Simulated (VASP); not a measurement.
# LuAl3 (Pm-3m) in VASP: a series of runs

The runs below take LuAl3 through single point, with PBEsol.

Everything below comes from runs of VASP 6.6.1. Logs are shortened: lines on timing, memory, paths and dates and some standing lists are left out, and cuts for length are marked.

## 1. The cell of the first run

The structure is cubic, space group Pm-3m (No. 221). The conventional cell has a = 4.169 Å, b = 4.169 Å, c = 4.169 Å, α = 90.00°, β = 90.00°, γ = 90.00°. Lu (site symmetry m-3m) has 12 Al at 2.95 Å within 3.9 Å. Al (site symmetry 4/mmm) has 4 Lu at 2.95 Å and 8 Al at 2.95 Å within 3.9 Å.

## 2. Single point, PBEsol

Contents of INCAR:

```
PREC = Accurate
ENCUT = 520
EDIFF = 1E-6
ISMEAR = 1
SIGMA = 0.1
LREAL = False
LASPH = True
NELM = 60
ALGO = Normal
ISIF = 2
LWAVE = False
LCHARG = False
GGA = PS
NBANDS = 25
```

Contents of KPOINTS:

```
regular mesh
0
Gamma
  6 6 6
```

Contents of POSCAR:

```
LuAl3
1.0
    4.1685420000      0.0000000000      0.0000000000
    0.0000000000      4.1685420000      0.0000000000
    0.0000000000      0.0000000000      4.1685420000
Lu Al
1 3
Direct
    0.0000000000      0.0000000000      0.0000000000
    0.0000000000      0.5000000000      0.5000000000
    0.5000000000      0.5000000000      0.0000000000
    0.5000000000      0.0000000000      0.5000000000
```

Potentials or basis: VASP PAW PBE potentials, release 64 (Lu, Al).

Launch:

```bash
cat potpaw_PBE.64/Lu/POTCAR potpaw_PBE.64/Al/POTCAR > POTCAR
mpirun -np 1 vasp_std > vasp.out
```

OUTCAR:

```text
PREC = Accurate
   ENCUT = 520
   EDIFF = 1E-6
   ISMEAR = 1
   LREAL = False
   LASPH = True
   NELM = 60
   ISIF = 2
   GGA = PS

 ion  position               nearest neighbor table
   1  0.000  0.000  0.000-   2 2.95   3 2.95   4 2.95   2 2.95   4 2.95   2 2.95   3 2.95   2 2.95
                             3 2.95   4 2.95   4 2.95   3 2.95
   2  0.000  0.500  0.500-   1 2.95   3 2.95   4 2.95   1 2.95   3 2.95   1 2.95   4 2.95   1 2.95
                             3 2.95   4 2.95   3 2.95   4 2.95
   3  0.500  0.500  0.000-   1 2.95   2 2.95   4 2.95   2 2.95   4 2.95   1 2.95   4 2.95   4 2.95
                             1 2.95   2 2.95   2 2.95   1 2.95
   4  0.500  0.000  0.500-   1 2.95   2 2.95   3 2.95   1 2.95   3 2.95   2 2.95   3 2.95   3 2.95
                             1 2.95   2 2.95   1 2.95   2 2.95

  LATTYP: Found a simple cubic cell.
 ALAT       =     4.1685420000

  Lattice vectors:

 A1 = (   4.1685420000,   0.0000000000,   0.0000000000)
 A2 = (   0.0000000000,   4.1685420000,   0.0000000000)
 A3 = (   0.0000000000,   0.0000000000,   4.1685420000)

Analysis of symmetry for initial positions (statically):
=====================================================================
 Subroutine PRICEL returns:
 Original cell was already a primitive cell.

 Routine SETGRP: Setting up the symmetry group for a
 simple cubic supercell.

 Subroutine GETGRP returns: Found 48 space group operations
 (whereof 48 operations were pure point group operations)
 out of a pool of 48 trial point group operations.

The static configuration has the point symmetry O_h .

Analysis of symmetry for dynamics (positions and initial velocities):
=====================================================================
 Subroutine PRICEL returns:
 Original cell was already a primitive cell.

 Routine SETGRP: Setting up the symmetry group for a
 simple cubic supercell.

 Subroutine GETGRP returns: Found 48 space group operations
 (whereof 48 operations were pure point group operations)
 out of a pool of 48 trial point group operations.

The dynamic configuration has the point symmetry O_h .

 Subroutine INISYM returns: Found 48 space group operations
 (whereof 48 operations are pure point group operations),
 and found     1 'primitive' translations

----------------------------------------------------------------------------------------
[... 91 lines left out ...]
   NELM   =     60;   NELMIN=  2; NELMDL= -5     # of ELM steps
   EDIFF  = 0.1E-05   stopping-criterion for ELM
   LREAL  =      F    real-space projection
   EDIFFG = 0.1E-04   stopping-criterion for IOM
   NSW    =      0    number of steps for IOM
   IBRION =     -1    ionic relax: 0-MD 1-quasi-New 2-CG
   NFREE  =      0    steps in history (QN), initial steepest desc. (CG)
   ISIF   =      2    stress and relaxation
   ISYM   =      2    0-nonsym 1-usesym 2-fastsym
   POTIM  = 0.5000    time-step for ionic-motion
   TEBEG  =    0.0;   TEEND  =   0.0 temperature during run
   PSTRESS=    0.0 pullay stress
   NELECT =      34.0000    total number of electrons
   NUPDOWN=      -1.0000    fix difference up-down
   EMIN   =  10.00;   EMAX   =-10.00  energy-range for DOS
   EFERMI =   0.00;   METHOD = LEGACY
   ISMEAR =     1;   SIGMA  =   0.10  broadening in eV -4-tet -1-fermi 0-gaus
   EFERMI_NEDOS =   21; number of points for ismear=-14 and -15
   IALGO  =     38    algorithm
   IMIX   =      4    mixing-type and parameters
     AMIX     =   0.40;   BMIX     =  1.00
     AMIX_MAG =   1.60;   BMIX_MAG =  1.00
  volume/ion in A,a.u.               =      18.11       122.21
  Fermi-wavevector in a.u.,A,eV,Ry     =   1.272283  2.404266 22.023795  1.618703
  Thomas-Fermi vector in A             =   2.405170
   LORBIT       =      0    0 simple, 1 ext, 2 COOP (PROOUT), +10 PAW based schemes
   GGA     = PS    functional components
   LHFCALC =     F    Hartree Fock is set to
   AEXX    =    0.0000 exact exchange contribution
   IVDW    =     0    specifies the selected vdW correction
   LEPSILON=     F    determine dielectric tensor
   LRPA    =     F    only Hartree local field effects (RPA)
 non-spin polarized calculation
 Methfessel and Paxton  Order N= 1 SIGMA  =   0.10
  energy-cutoff  :      520.00
  volume of cell :       72.44
 maximum number of plane-waves:      1980
 NGX is ok and might be reduce to    32
   NGX = 15   NGY = 15   NGZ = 15

 number of electron      33.9999989 magnetization

 Free energy of the ion-electron system (eV)
  ---------------------------------------------------
  ext. energy  EPLUGINS =         0.00000000
  ---------------------------------------------------
  free energy    TOTEN  =       -18.93212570 eV

  energy without entropy =      -18.92595674  energy(sigma->0) =      -18.93006938

 E-fermi :   6.4064     XC(G=0): -10.8076

 val. band max:        6.4050475496   @ k =   0.5000   0.3333   0.1667
 cond. band min:       6.4114735102   @ k =   0.3333   0.1667   0.0000
 fundamental gap:      0.0064259606
 Fermi energy:         6.4064487640

 k-point     1 :       0.0000    0.0000    0.0000
  band No.  band energies     occupation
      1     -49.3673      2.00000
      2     -20.0992      2.00000
      3     -20.0992      2.00000
      4     -20.0992      2.00000
      5      -3.6146      2.00000
      6       1.6431      2.00000
[... 549 lines left out ...]
     24      12.4489      0.00000
     25      16.3985      0.00000

------------------------ aborting loop because EDIFF is reached ----------------------------------------

  FORCE on cell =-STRESS in cart. coord.  units (eV):
  Direction    XX          YY          ZZ          XY          YZ          ZX
  --------------------------------------------------------------------------------------
  -------------------------------------------------------------------------------------
  Total       -0.4246907     -0.4246907     -0.4246907     -0.0000000      0.0000000      0.0000000
  in kB       -9.3935728     -9.3935728     -9.3935728     -0.0000000      0.0000000      0.0000000
  external PRESSURE =      -9.3935728 kB  Pullay stress =       0.0000000 kB

 VOLUME and BASIS-vectors are now :
 -----------------------------------------------------------------------------
  energy-cutoff  :      520.00
  volume of cell :       72.44
      direct lattice vectors                 reciprocal lattice vectors
     4.168542000  0.000000000  0.000000000     0.239892029  0.000000000  0.000000000
     0.000000000  4.168542000  0.000000000     0.000000000  0.239892029  0.000000000
     0.000000000  0.000000000  4.168542000     0.000000000  0.000000000  0.239892029

 POSITION                                       TOTAL-FORCE (eV/Angst)
 -----------------------------------------------------------------------------------
      0.00000      0.00000      0.00000         0.000000      0.000000      0.000000
      0.00000      2.08427      2.08427         0.000000      0.000000      0.000000
      2.08427      2.08427      0.00000         0.000000      0.000000      0.000000
      2.08427      0.00000      2.08427         0.000000      0.000000      0.000000
 -----------------------------------------------------------------------------------
    total drift:                               -0.000000      0.000000      0.000000

  FREE ENERGIE OF THE ION-ELECTRON SYSTEM (eV)
  ---------------------------------------------------
  free  energy   TOTEN  =       -18.9321257006 eV

  energy  without entropy=      -18.9259567411  energy(sigma->0) =      -18.93006938
```

OSZICAR:

```text
N       E                     dE             d eps       ncg     rms          rms(c)
DAV:   1     0.132938558149E+03    0.13294E+03   -0.13424E+04  1368   0.369E+03
DAV:   2    -0.748722951749E+01   -0.14043E+03   -0.13376E+03  1128   0.433E+02
DAV:   3    -0.187893326598E+02   -0.11302E+02   -0.11082E+02  1244   0.774E+01
DAV:   4    -0.192253185310E+02   -0.43599E+00   -0.43474E+00  1406   0.134E+01
DAV:   5    -0.192346763921E+02   -0.93579E-02   -0.93547E-02  1317   0.191E+00    0.567E+00
DAV:   6    -0.190032904529E+02    0.23139E+00   -0.50608E-01  1403   0.208E+01    0.285E+00
DAV:   7    -0.189390250140E+02    0.64265E-01   -0.13554E-01  1464   0.374E+00    0.668E-01
DAV:   8    -0.189331194166E+02    0.59056E-02   -0.10180E-02  1656   0.108E+00    0.205E-01
DAV:   9    -0.189321374426E+02    0.98197E-03   -0.24817E-03  1594   0.429E-01    0.896E-02
DAV:  10    -0.189321326099E+02    0.48327E-05   -0.52783E-04  1497   0.446E-01    0.423E-02
DAV:  11    -0.189321257547E+02    0.68552E-05   -0.42098E-05  1514   0.150E-01    0.143E-02
DAV:  12    -0.189321257006E+02    0.54001E-07   -0.79006E-06  1498   0.576E-02
   1 F= -.18932126E+02 E0= -.18930069E+02  d E =-.616896E-02
```

stdout:

```text
POSCAR found type information on POSCAR LuAl
 POSCAR found :  2 types and       4 ions
 scaLAPACK will be used
 -----------------------------------------------------------------------------
|                                                                             |
|                                                                             |
|     You enforced a specific xc type in the INCAR file but a different       |
|     I HOPE YOU KNOW WHAT YOU ARE DOING!                                     |
|                                                                             |
 -----------------------------------------------------------------------------

 LDA part: xc-table for (Slater+PW92), standard interpolation
 POSCAR, INCAR and KPOINTS ok, starting setup
 FFT: planning ... GRIDC
 FFT: planning ... GRID_SOFT
 FFT: planning ... GRID
 WAVECAR not read
 entering main loop
```

It took 20 s on 1 thread of Intel Xeon Platinum 8488C (Sapphire Rapids), shared host; peak memory 0.2 GiB.

Results:

```yaml
Free_energy: -18.9321 eV
Pressure: -0.9 GPa
Band_gap_on_the_k_mesh: zero (bands 17 and 18 overlap by 3.06 eV)
```

Levels at points of the mesh, in eV from the Fermi level:
| k point | band 13 | band 14 | band 15 | band 16 | band 17 | band 18 | band 19 | band 20 | band 21 | band 22 |
| --- | --- | --- | --- | --- | --- | --- | --- | --- | --- | --- |
| (0.00, 0.00, 0.00) | -3.00 | -3.00 | -1.67 | -1.67 | -1.67 | 0.95 | 1.73 | 1.73 | 1.73 | 4.76 |
| (0.50, 0.00, 0.00) | -4.73 | -1.93 | -1.93 | -1.78 | 0.40 | 1.11 | 1.11 | 1.43 | 2.30 | 2.66 |
| (0.50, 0.50, 0.00) | -4.72 | -4.71 | -4.71 | -0.72 | -0.72 | 1.07 | 1.42 | 2.49 | 3.17 | 3.17 |
| (0.50, 0.50, 0.50) | -4.74 | -4.74 | -4.16 | -2.65 | -2.65 | -2.65 | 0.22 | 4.00 | 4.00 | 6.04 |

Caveat: the PAW data sets were made with another functional, which shifts forces and pressure a little; spin-orbit coupling is left out, which moves the levels of the heavy elements.

## 3. Single point, PBEsol

This run uses another cell than the first one, of 18.59 Å³/atom.

Contents of INCAR:

```
ALGO = Normal ; EDIFF = 1E-6
ENCUT = 520 ; GGA = PS
ISIF = 2 ; ISMEAR = 1
LASPH = T ; LCHARG = F
LREAL = F ; LWAVE = F
NBANDS = 25 ; NELM = 60
PREC = Accurate ; SIGMA = 0.1
```

Contents of KPOINTS:

```
k-points
0
Gamma
  6 6 6
```

Contents of POSCAR:

```
LuAl3
1.0
    4.2052711348      0.0000000000      0.0000000000
    0.0000000000      4.2052711348      0.0000000000
    0.0000000000      0.0000000000      4.2052711348
Lu Al
1 3
Direct
    0.0000000000      0.0000000000      0.0000000000
    0.0000000000      0.5000000000      0.5000000000
    0.5000000000      0.5000000000      0.0000000000
    0.5000000000      0.0000000000      0.5000000000
```

Potentials or basis: VASP PAW PBE potentials, release 64 (Lu, Al).

Launch:

```bash
cat potpaw_PBE.64/Lu/POTCAR potpaw_PBE.64/Al/POTCAR > POTCAR
mpirun -np 1 vasp_std > vasp.out
```

Wall time 20 s (1 thread of Intel Xeon Platinum 8488C (Sapphire Rapids), shared host); peak memory 0.2 GiB.

The run converged. Its results:

| Property | Result |
| --- | --- |
| Free energy | -18.9087 eV |
| Pressure | -2.8 GPa |
| Band gap on the k mesh | zero (bands 17 and 18 overlap by 2.95 eV) |

Levels at points of the mesh, in eV from the Fermi level:
```tsv
k point	band 13	band 14	band 15	band 16	band 17	band 18	band 19	band 20	band 21	band 22
(0.00, 0.00, 0.00)	-2.95	-2.95	-1.65	-1.65	-1.65	0.96	1.75	1.75	1.75	4.66
(0.50, 0.00, 0.00)	-4.75	-1.86	-1.86	-1.69	0.29	1.08	1.08	1.44	2.30	2.58
(0.50, 0.50, 0.00)	-4.73	-4.73	-4.63	-0.67	-0.67	1.08	1.40	2.46	3.10	3.10
(0.50, 0.50, 0.50)	-4.76	-4.76	-4.09	-2.63	-2.63	-2.63	0.18	3.94	3.94	5.91
```

Caveat: the PAW data sets were made with another functional, which shifts forces and pressure a little; spin-orbit coupling is left out, which moves the levels of the heavy elements.

## 4. Single point, PBEsol

This run uses another cell than the first one, of 19.07 Å³/atom.

Contents of INCAR:

```
ALGO = Normal ; EDIFF = 1E-7
ENCUT = 520 ; GGA = PS
ISIF = 2 ; ISMEAR = 1
LASPH = True ; LCHARG = False
LREAL = False ; LWAVE = False
NBANDS = 25 ; NELM = 60
PREC = Accurate ; SIGMA = 0.1
```

KPOINTS is that of step 3.

Contents of POSCAR:

```
LuAl3
1.0
    4.2413696484      0.0000000000      0.0000000000
    0.0000000000      4.2413696484      0.0000000000
    0.0000000000      0.0000000000      4.2413696484
Lu Al
1 3
Direct
    0.0000000000      0.0000000000      0.0000000000
    0.0000000000      0.5000000000      0.5000000000
    0.5000000000      0.5000000000      0.0000000000
    0.5000000000      0.0000000000      0.5000000000
```

Launch:

```bash
cat potpaw_PBE.64/Lu/POTCAR potpaw_PBE.64/Al/POTCAR > POTCAR
mpirun -np 1 vasp_std > vasp.out
```

It took 23 s on 1 thread of Intel Xeon Platinum 8488C (Sapphire Rapids), shared host; peak memory 0.19 GiB.

It converged, with:

- Free energy: -18.8643 eV
- Pressure: -4.5 GPa
- Band gap on the k mesh: zero (bands 17 and 18 overlap by 2.93 eV)

Levels at points of the mesh, in eV from the Fermi level:
```csv
k point,band 15,band 16,band 17,band 18,band 19,band 20
"(0.00, 0.00, 0.00)",-1.62,-1.62,-1.62,0.97,1.77,1.77
"(0.50, 0.00, 0.00)",-1.80,-1.61,0.18,1.06,1.06,1.45
"(0.50, 0.50, 0.00)",-4.54,-0.62,-0.62,1.10,1.39,2.43
"(0.50, 0.50, 0.50)",-4.02,-2.59,-2.59,-2.59,0.14,3.89
```

Caveat: the cell stands under tension; the PAW data sets were made with another functional, which shifts forces and pressure a little; spin-orbit coupling is left out, which moves the levels of the heavy elements.

## 5. Single point, PBEsol

This run uses another cell than the first one, of 19.56 Å³/atom.

Contents of INCAR:

```
PREC = Accurate
ENCUT = 520
EDIFF = 1E-6
ISMEAR = 1
SIGMA = 0.1
LREAL = False
LASPH = True
NELM = 100
ALGO = Normal
ISIF = 2
LWAVE = False
LCHARG = False
GGA = PS
NBANDS = 25
```

Contents of KPOINTS:

```
Automatic mesh
0
Gamma
  6 6 6
```

Contents of POSCAR:

```
LuAl3
1.0
    4.2768639316      0.0000000000      0.0000000000
    0.0000000000      4.2768639316      0.0000000000
    0.0000000000      0.0000000000      4.2768639316
Lu Al
1 3
Direct
    0.0000000000      0.0000000000      0.0000000000
    0.0000000000      0.5000000000      0.5000000000
    0.5000000000      0.5000000000      0.0000000000
    0.5000000000      0.0000000000      0.5000000000
```

Launch:

```bash
cat potpaw_PBE.64/Lu/POTCAR potpaw_PBE.64/Al/POTCAR > POTCAR
mpirun -np 1 vasp_std > vasp.out
```

Wall time 21 s (1 thread of Intel Xeon Platinum 8488C (Sapphire Rapids), shared host); peak memory 0.2 GiB.

The run converged. Its results:

```yaml
Free_energy: -18.8011 eV
Pressure: -6.0 GPa
Band_gap_on_the_k_mesh: zero (bands 17 and 18 overlap by 2.91 eV)
```

Levels at points of the mesh, in eV from the Fermi level:
```
           k point  band 14  band 15  band 16  band 17  band 18  band 19  band 20  band 21
(0.00, 0.00, 0.00)    -2.84    -1.60    -1.60    -1.60     0.99     1.79     1.79     1.79
(0.50, 0.00, 0.00)    -1.73    -1.73    -1.53     0.08     1.04     1.04     1.46     2.30
(0.50, 0.50, 0.00)    -4.78    -4.46    -0.57    -0.57     1.11     1.38     2.40     2.96
(0.50, 0.50, 0.50)    -4.81    -3.94    -2.56    -2.56    -2.56     0.10     3.84     3.84
```

Caveat: the cell stands under tension; the PAW data sets were made with another functional, which shifts forces and pressure a little; spin-orbit coupling is left out, which moves the levels of the heavy elements.

## 6. Overview

| cell | gap on the mesh (eV) | pressure (GPa) |
| --- | --- | --- |
| a = 4.169 Å, 4 atoms | none | -0.9 |
| a = 4.205 Å, 4 atoms | none | -2.8 |
| a = 4.241 Å, 4 atoms | none | -4.5 |
| a = 4.277 Å, 4 atoms | none | -6.0 |

Alike in all rows: task single point; level PBEsol; potentials or basis VASP PAW PBE potentials, release 64 (Lu, Al); no spin polarisation; k mesh 6 × 6 × 6; cutoff (eV) 520; smearing methfessel-paxton 0.1 eV.

Caveats: the PAW data sets were made with another functional, which shifts forces and pressure a little; spin-orbit coupling is left out, which moves the levels of the heavy elements; the cell stands under tension (at least some runs).

Total energies depend on the potentials used, so only differences within one code and one set of settings carry meaning.
